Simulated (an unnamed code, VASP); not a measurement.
## Two plane-wave programs on Mg8ClF15 (a cell with a defect)

```xyz
24
Lattice="0.0000 5.0123 5.0123 5.0123 0.0000 5.0123 5.0123 5.0123 0.0000" Properties=species:S:1:pos:R:3 pbc="T T T"
Mg   -0.0018    2.5080    2.5043
Mg    4.9277    2.5908    2.4215
Mg    2.4900    2.5272   -0.0691
Mg    2.3873    2.7045    5.1845
Mg    2.6783    0.1189    2.3078
Mg    2.4371    5.0286    2.4852
Mg   -0.0210    0.0691   -0.0162
Mg    4.8140    4.8402    4.8934
Cl    6.8589    5.6720    4.3527
F     1.7755    5.7430    4.2817
F     5.8032    4.1852    6.6797
F     5.9315    4.2399    1.6340
F     4.1402    6.5993    5.7848
F     4.1735    1.7153    5.8395
F     3.2786    3.3784    3.4254
F     8.3457    8.3573    8.3094
F     1.7128    1.7698    1.6732
F     6.6847    6.7989    6.8529
F     5.7487    8.3514    4.2190
F     5.7320    3.1718    4.1786
F     4.3467    5.8461    8.2381
F     4.1794    5.8057    3.2426
F     8.4697    4.0612    5.9635
F     3.3541    4.1644    5.8603
```

Alike in both runs: functional PBE; k mesh 3 × 3 × 3; occupations fermi-dirac, width 0.01 eV; no spin polarisation.

The unnamed code relaxed the structure, and its values are those at the end. VASP's run is a single point on that final structure, the one shown.

|  | VASP | unnamed code |
| --- | --- | --- |
| version | VASP 6.6.1 | unnamed code |
| potentials or method | VASP PAW PBE potentials, release 64 (Mg, Cl, F) | plane-wave PAW, scalar-relativistic |
| plane-wave cutoff (eV) | 520 | 420 |
| valence electrons in the cell | 128 | 192 |

|  | VASP | unnamed code | unnamed code less VASP |
| --- | --- | --- | --- |
| gap on the k mesh at the Fermi level (eV) | 6.16 | 6.19 | +0.027 |
| pressure (GPa) | 5.2 | 6.1 | +0.84 |
| rms of the force components (eV/Å) | 0.010 | 0.009 | -0.0008 |

With one functional, cell and mesh, what is left measures potentials, basis and numerics. The two sets of potentials don't hold the same shells in valence. The unnamed code warned: «stress_scf_threshold_loose».

Cost of the runs:

- unnamed code: 80 s of wall time on 1 thread of an Intel Xeon Platinum 8488C (Sapphire Rapids), started by `dft run input.yaml --threads 1 --pin off --max-ram 2560MiB --backend cpu --events-out ev --progress --plain --runs-dir out`.

Each time is that of a single run on a host shared with other jobs, which can slow it. The unnamed code's time covers its whole relaxation, of 7 steps. The unnamed code was a development build. These times show the scale of the cost.
